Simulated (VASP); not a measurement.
# HfPbO3 (Pm-3m) in VASP: notebook

One crystal, HfPbO3, is run at these levels: PBEsol; tasks: single point.

Program: VASP 6.6.1. These are calculated values, not measurements. Logs are shortened: lines on timing, memory, paths and dates and some standing lists are left out, and cuts for length are marked.

### 1 Starting point

The structure is cubic, space group Pm-3m (No. 221). The conventional cell has a = 4.252 Å, b = 4.252 Å, c = 4.252 Å, α = 90.00°, β = 90.00°, γ = 90.00°. Hf (site symmetry m-3m) is surrounded by 6 O at 2.13 Å. Around Pb (site symmetry m-3m) lie 12 O at 3.01 Å. Around O (site symmetry 4/mmm) lie 2 Hf at 2.13 Å.

The cell comes from a database or a generator and needn't be the stable form of this composition.

### 2 Single point, PBEsol

Contents of INCAR:

```
SYSTEM = HfPbO3
  PREC = Accurate
  ENCUT = 520
  EDIFF = 1E-6
  ISMEAR = 0
  SIGMA = 0.02
  LREAL = .FALSE.
  LASPH = .TRUE.
  NELM = 60
  ALGO = Normal
  ISIF = 2
  LWAVE = .FALSE.
  LCHARG = .FALSE.
  GGA = PS
  NBANDS = 29
```

Contents of KPOINTS:

```
Automatic mesh
0
G
  8 8 8
  0 0 0
```

Contents of POSCAR:

```
HfPbO3
1.0
    4.2518118151      0.0000000000      0.0000000000
    0.0000000000      4.2518118151      0.0000000000
    0.0000000000      0.0000000000      4.2518118151
Hf Pb O
1 1 3
Direct
    0.5000000000      0.5000000000      0.5000000000
    0.0000000000      0.0000000000      0.0000000000
    0.0000000000      0.5000000000      0.5000000000
    0.5000000000      0.0000000000      0.5000000000
    0.5000000000      0.5000000000      0.0000000000
```

Potentials or basis: VASP PAW PBE potentials, release 64 (Hf_pv, Pb_d, O).

The run is started by

```
$ cat potpaw_PBE.64/Hf_pv/POTCAR potpaw_PBE.64/Pb_d/POTCAR potpaw_PBE.64/O/POTCAR > POTCAR
$ mpirun -np 1 vasp_std > vasp.out
```

OUTCAR:

```text
SYSTEM = HfPbO3
   PREC = Accurate
   ENCUT = 520
   EDIFF = 1E-6
   ISMEAR = 0
   LREAL = .FALSE.
   LASPH = .TRUE.
   NELM = 60
   ISIF = 2
   GGA = PS

 ion  position               nearest neighbor table
   1  0.500  0.500  0.500-   3 2.13   4 2.13   5 2.13   5 2.13   4 2.13   3 2.13   2 3.68   2 3.68
                             2 3.68   2 3.68   2 3.68   2 3.68   2 3.68   2 3.68
   2  0.000  0.000  0.000-   3 3.01   4 3.01   5 3.01   3 3.01   4 3.01   3 3.01   5 3.01   3 3.01
                             4 3.01   5 3.01   4 3.01   5 3.01   1 3.68   1 3.68   1 3.68   1 3.68
   3  0.000  0.500  0.500-   1 2.13   1 2.13   2 3.01   2 3.01   2 3.01   2 3.01
   4  0.500  0.000  0.500-   1 2.13   1 2.13   2 3.01   2 3.01   2 3.01   2 3.01
   5  0.500  0.500  0.000-   1 2.13   1 2.13   2 3.01   2 3.01   2 3.01   2 3.01

  LATTYP: Found a simple cubic cell.
 ALAT       =     4.2518118151

  Lattice vectors:

 A1 = (   4.2518118151,   0.0000000000,   0.0000000000)
 A2 = (   0.0000000000,   4.2518118151,   0.0000000000)
 A3 = (   0.0000000000,   0.0000000000,   4.2518118151)

Analysis of symmetry for initial positions (statically):
=====================================================================
 Subroutine PRICEL returns:
 Original cell was already a primitive cell.

 Routine SETGRP: Setting up the symmetry group for a
 simple cubic supercell.

 Subroutine GETGRP returns: Found 48 space group operations
 (whereof 48 operations were pure point group operations)
 out of a pool of 48 trial point group operations.

The static configuration has the point symmetry O_h .

Analysis of symmetry for dynamics (positions and initial velocities):
=====================================================================
 Subroutine PRICEL returns:
 Original cell was already a primitive cell.

 Routine SETGRP: Setting up the symmetry group for a
 simple cubic supercell.

 Subroutine GETGRP returns: Found 48 space group operations
 (whereof 48 operations were pure point group operations)
 out of a pool of 48 trial point group operations.

The dynamic configuration has the point symmetry O_h .

 Subroutine INISYM returns: Found 48 space group operations
 (whereof 48 operations are pure point group operations),
 and found     1 'primitive' translations

----------------------------------------------------------------------------------------

                                     Primitive cell

  volume of cell :      76.8638

[... 98 lines left out ...]
   IBRION =     -1    ionic relax: 0-MD 1-quasi-New 2-CG
   NFREE  =      0    steps in history (QN), initial steepest desc. (CG)
   ISIF   =      2    stress and relaxation
   ISYM   =      2    0-nonsym 1-usesym 2-fastsym
   POTIM  = 0.5000    time-step for ionic-motion
   TEBEG  =    0.0;   TEEND  =   0.0 temperature during run
   PSTRESS=    0.0 pullay stress
   NELECT =      42.0000    total number of electrons
   NUPDOWN=      -1.0000    fix difference up-down
   EMIN   =  10.00;   EMAX   =-10.00  energy-range for DOS
   EFERMI =   0.00;   METHOD = LEGACY
   ISMEAR =     0;   SIGMA  =   0.02  broadening in eV -4-tet -1-fermi 0-gaus
   EFERMI_NEDOS =   21; number of points for ismear=-14 and -15
   IALGO  =     38    algorithm
   IMIX   =      4    mixing-type and parameters
     AMIX     =   0.40;   BMIX     =  1.00
     AMIX_MAG =   1.60;   BMIX_MAG =  1.00
  volume/ion in A,a.u.               =      15.37       103.74
  Fermi-wavevector in a.u.,A,eV,Ry     =   1.338394  2.529197 24.372086  1.791298
  Thomas-Fermi vector in A             =   2.466868
   LORBIT       =      0    0 simple, 1 ext, 2 COOP (PROOUT), +10 PAW based schemes
   GGA     = PS    functional components
   LHFCALC =     F    Hartree Fock is set to
   AEXX    =    0.0000 exact exchange contribution
   IVDW    =     0    specifies the selected vdW correction
   LEPSILON=     F    determine dielectric tensor
   LRPA    =     F    only Hartree local field effects (RPA)
 non-spin polarized calculation
 Gauss-broadening in eV      SIGMA  =   0.02
  energy-cutoff  :      520.00
  volume of cell :       76.86
 maximum number of plane-waves:      2103
 NGX is ok and might be reduce to    32
   NGX = 15   NGY = 15   NGZ = 15

 number of electron      41.9999985 magnetization

 Free energy of the ion-electron system (eV)
  ---------------------------------------------------
  ext. energy  EPLUGINS =         0.00000000
  ---------------------------------------------------
  free energy    TOTEN  =       -42.67245624 eV

  energy without entropy =      -42.67245624  energy(sigma->0) =      -42.67245624

 E-fermi :   3.5036     XC(G=0): -10.8709

 val. band max:        3.3160575008   @ k =   0.5000   0.5000   0.0000
 cond. band min:       5.4316242180   @ k =   0.5000   0.0000   0.0000
 fundamental gap:      2.1155667172
 Fermi energy:         3.5035541594

 k-point     1 :       0.0000    0.0000    0.0000
  band No.  band energies     occupation
      1     -25.7793      2.00000
      2     -25.7793      2.00000
      3     -25.7793      2.00000
      4     -13.4243      2.00000
      5     -12.8874      2.00000
      6     -12.8874      2.00000
[... 757 lines left out ...]
     28      11.9711      0.00000
     29      14.7444      0.00000

 [... further k-points ...]

------------------------ aborting loop because EDIFF is reached ----------------------------------------

  FORCE on cell =-STRESS in cart. coord.  units (eV):
  Direction    XX          YY          ZZ          XY          YZ          ZX
  --------------------------------------------------------------------------------------
  -------------------------------------------------------------------------------------
  Total       -7.1695528     -7.1695528     -7.1695528      0.0000000      0.0000000      0.0000000
  in kB     -149.4447097   -149.4447097   -149.4447097      0.0000000      0.0000000      0.0000000
  external PRESSURE =    -149.4447097 kB  Pullay stress =       0.0000000 kB

 VOLUME and BASIS-vectors are now :
 -----------------------------------------------------------------------------
  energy-cutoff  :      520.00
  volume of cell :       76.86
      direct lattice vectors                 reciprocal lattice vectors
     4.251811815  0.000000000  0.000000000     0.235193852  0.000000000  0.000000000
     0.000000000  4.251811815  0.000000000     0.000000000  0.235193852  0.000000000
     0.000000000  0.000000000  4.251811815     0.000000000  0.000000000  0.235193852

 POSITION                                       TOTAL-FORCE (eV/Angst)
 -----------------------------------------------------------------------------------
      2.12591      2.12591      2.12591         0.000000      0.000000      0.000000
      0.00000      0.00000      0.00000         0.000000      0.000000      0.000000
      0.00000      2.12591      2.12591         0.000000      0.000000      0.000000
      2.12591      0.00000      2.12591         0.000000      0.000000      0.000000
      2.12591      2.12591      0.00000         0.000000      0.000000      0.000000
 -----------------------------------------------------------------------------------
    total drift:                                0.000000     -0.000000     -0.000000

  FREE ENERGIE OF THE ION-ELECTRON SYSTEM (eV)
  ---------------------------------------------------
  free  energy   TOTEN  =       -42.6724562391 eV

  energy  without entropy=      -42.6724562391  energy(sigma->0) =      -42.67245624
```

Wall time 29 s (1 thread of Intel Xeon Platinum 8559C (Emerald Rapids), shared host); peak memory 0.22 GiB.

What came out:

```yaml
Free_energy: -42.6725 eV
Pressure: -14.9 GPa
Band_gap_on_the_k_mesh: 2.12 eV, indirect (least direct gap 2.34 eV)
```

Levels at points of the mesh, in eV from the valence-band top:
| k point | band 18 | band 19 | band 20 | band 21 | band 22 | band 23 | band 24 | band 25 |
| --- | --- | --- | --- | --- | --- | --- | --- | --- |
| (0.00, 0.00, 0.00) | -0.89 | -0.57 | -0.57 | -0.57 | 3.90 | 3.90 | 3.90 | 5.91 |
| (0.50, 0.00, 0.00) | -1.13 | -0.55 | -0.55 | -0.22 | 2.12 | 3.96 | 4.79 | 4.79 |
| (0.50, 0.50, 0.00) | -1.89 | -1.69 | -1.19 | 0.00 | 4.04 | 4.07 | 4.07 | 5.97 |
| (0.50, 0.50, 0.50) | -3.64 | -0.02 | -0.02 | -0.02 | 5.26 | 5.26 | 5.26 | 7.28 |

Caveat: the PAW data sets were made with another functional, which shifts forces and pressure a little; spin-orbit coupling is left out, which as a rule narrows the gap of such compounds by several tenths of an eV. A k mesh can miss the band edges.

### 3 Single point, PBEsol

This run uses another cell than the first one, of 13.98 Å³/atom, 0.909 times its volume.

Contents of INCAR:

```
SYSTEM = HfPbO3
  PREC = Accurate
  ENCUT = 520
  EDIFF = 1E-7
  ISMEAR = 0
  SIGMA = 0.02
  LREAL = .FALSE.
  LASPH = .TRUE.
  NELM = 60
  ALGO = Normal
  ISIF = 2
  LWAVE = .FALSE.
  LCHARG = .TRUE.
  GGA = PS
  LELF = .TRUE.
  LVHAR = .TRUE.
  NBANDS = 29
```

KPOINTS is that of step 2.

POSCAR: that of step 2 with these lines changed.

```diff
@@ -2,5 +2,5 @@
 1.0
-    4.2518118151      0.0000000000      0.0000000000
-    0.0000000000      4.2518118151      0.0000000000
-    0.0000000000      0.0000000000      4.2518118151
+    4.1188547107      0.0000000000      0.0000000000
+    0.0000000000      4.1188547107      0.0000000000
+    0.0000000000      0.0000000000      4.1188547107
 Hf Pb O
```

Potentials or basis: VASP PAW PBE potentials, release 64 (Hf_pv, Pb_d, O).

The run is started by

```
$ cat potpaw_PBE.64/Hf_pv/POTCAR potpaw_PBE.64/Pb_d/POTCAR potpaw_PBE.64/O/POTCAR > POTCAR
$ mpirun -np 1 vasp_std > vasp.out
```

Wall time 32 s (1 thread of Intel Xeon 6975P-C (Granite Rapids), shared host); peak memory 0.21 GiB.

The run converged. Its results:

```
Free energy            : -43.0505 eV
Pressure               : -1.5 GPa
Band gap on the k mesh : 2.39 eV, direct
```

Levels at points of the mesh, in eV from the valence-band top:
```tsv
k point	band 19	band 20	band 21	band 22	band 23	band 24
(0.00, 0.00, 0.00)	-0.46	-0.46	-0.46	4.17	4.17	4.17
(0.50, 0.00, 0.00)	-0.49	-0.49	0.00	2.39	4.23	5.28
(0.50, 0.50, 0.00)	-1.54	-1.00	0.00	4.40	4.53	4.53
(0.50, 0.50, 0.50)	-0.03	-0.03	-0.03	5.85	5.85	5.85
```

Caveat: the PAW data sets were made with another functional, which shifts forces and pressure a little; spin-orbit coupling is left out, which as a rule narrows the gap of such compounds by several tenths of an eV. Expect the measured gap to be larger: semilocal functionals such as PBEsol lack the derivative discontinuity.
